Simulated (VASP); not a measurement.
YNiC2:

```
CELL_PARAMETERS angstrom
3.61052 0.00000 0.00000
0.00000 2.24280 2.99123
0.00000 -2.24280 2.99123
ATOMIC_POSITIONS crystal
Y 0.00000 0.00314 0.00314
Ni 0.50000 0.61343 0.61343
C 0.50000 0.15059 0.45584
C 0.50000 0.45584 0.15059
```

The cell is a database's computed one.

Base run:

| Item | Value |
| --- | --- |
| Program | VASP 6.6.1 |
| Functional | r2SCAN |
| Potentials or basis | VASP PAW PBE potentials, release 64 (Y_sv, Ni, C) |
| Cutoff | 520 eV |
| k mesh | 7 × 8 × 8 |
| Occupations | fermi-dirac, width 0.05 eV |
| Spin | collinear spin, ferromagnetic start |
| Starting moments | [0.0, 1.0, 0.0, 0.0] μB |

Its results: pressure 0.1 GPa; net moment 0.00 μB per cell; largest force 0.033 eV/Å.

Task: The run is repeated on the same cell with these changes: functional from r2SCAN to rSCAN. What comes out?

Result: Pressure -0.7 GPa; net moment 0.00 μB per cell; largest force 0.190 eV/Å.

Caveats: the PAW data sets were made with another functional, which shifts forces and pressure a little.

Wall-clock times with 4 atoms in the input: r2SCAN band structure, 7.5 min; rSCAN band structure, 9.2 min. They ran on one MPI rank of Intel Xeon 6975P-C (Granite Rapids). Launch command: `mpirun -np 1 vasp_std > vasp.out`. This isn't a like-for-like benchmark. The hosts were shared, so the times are rough.
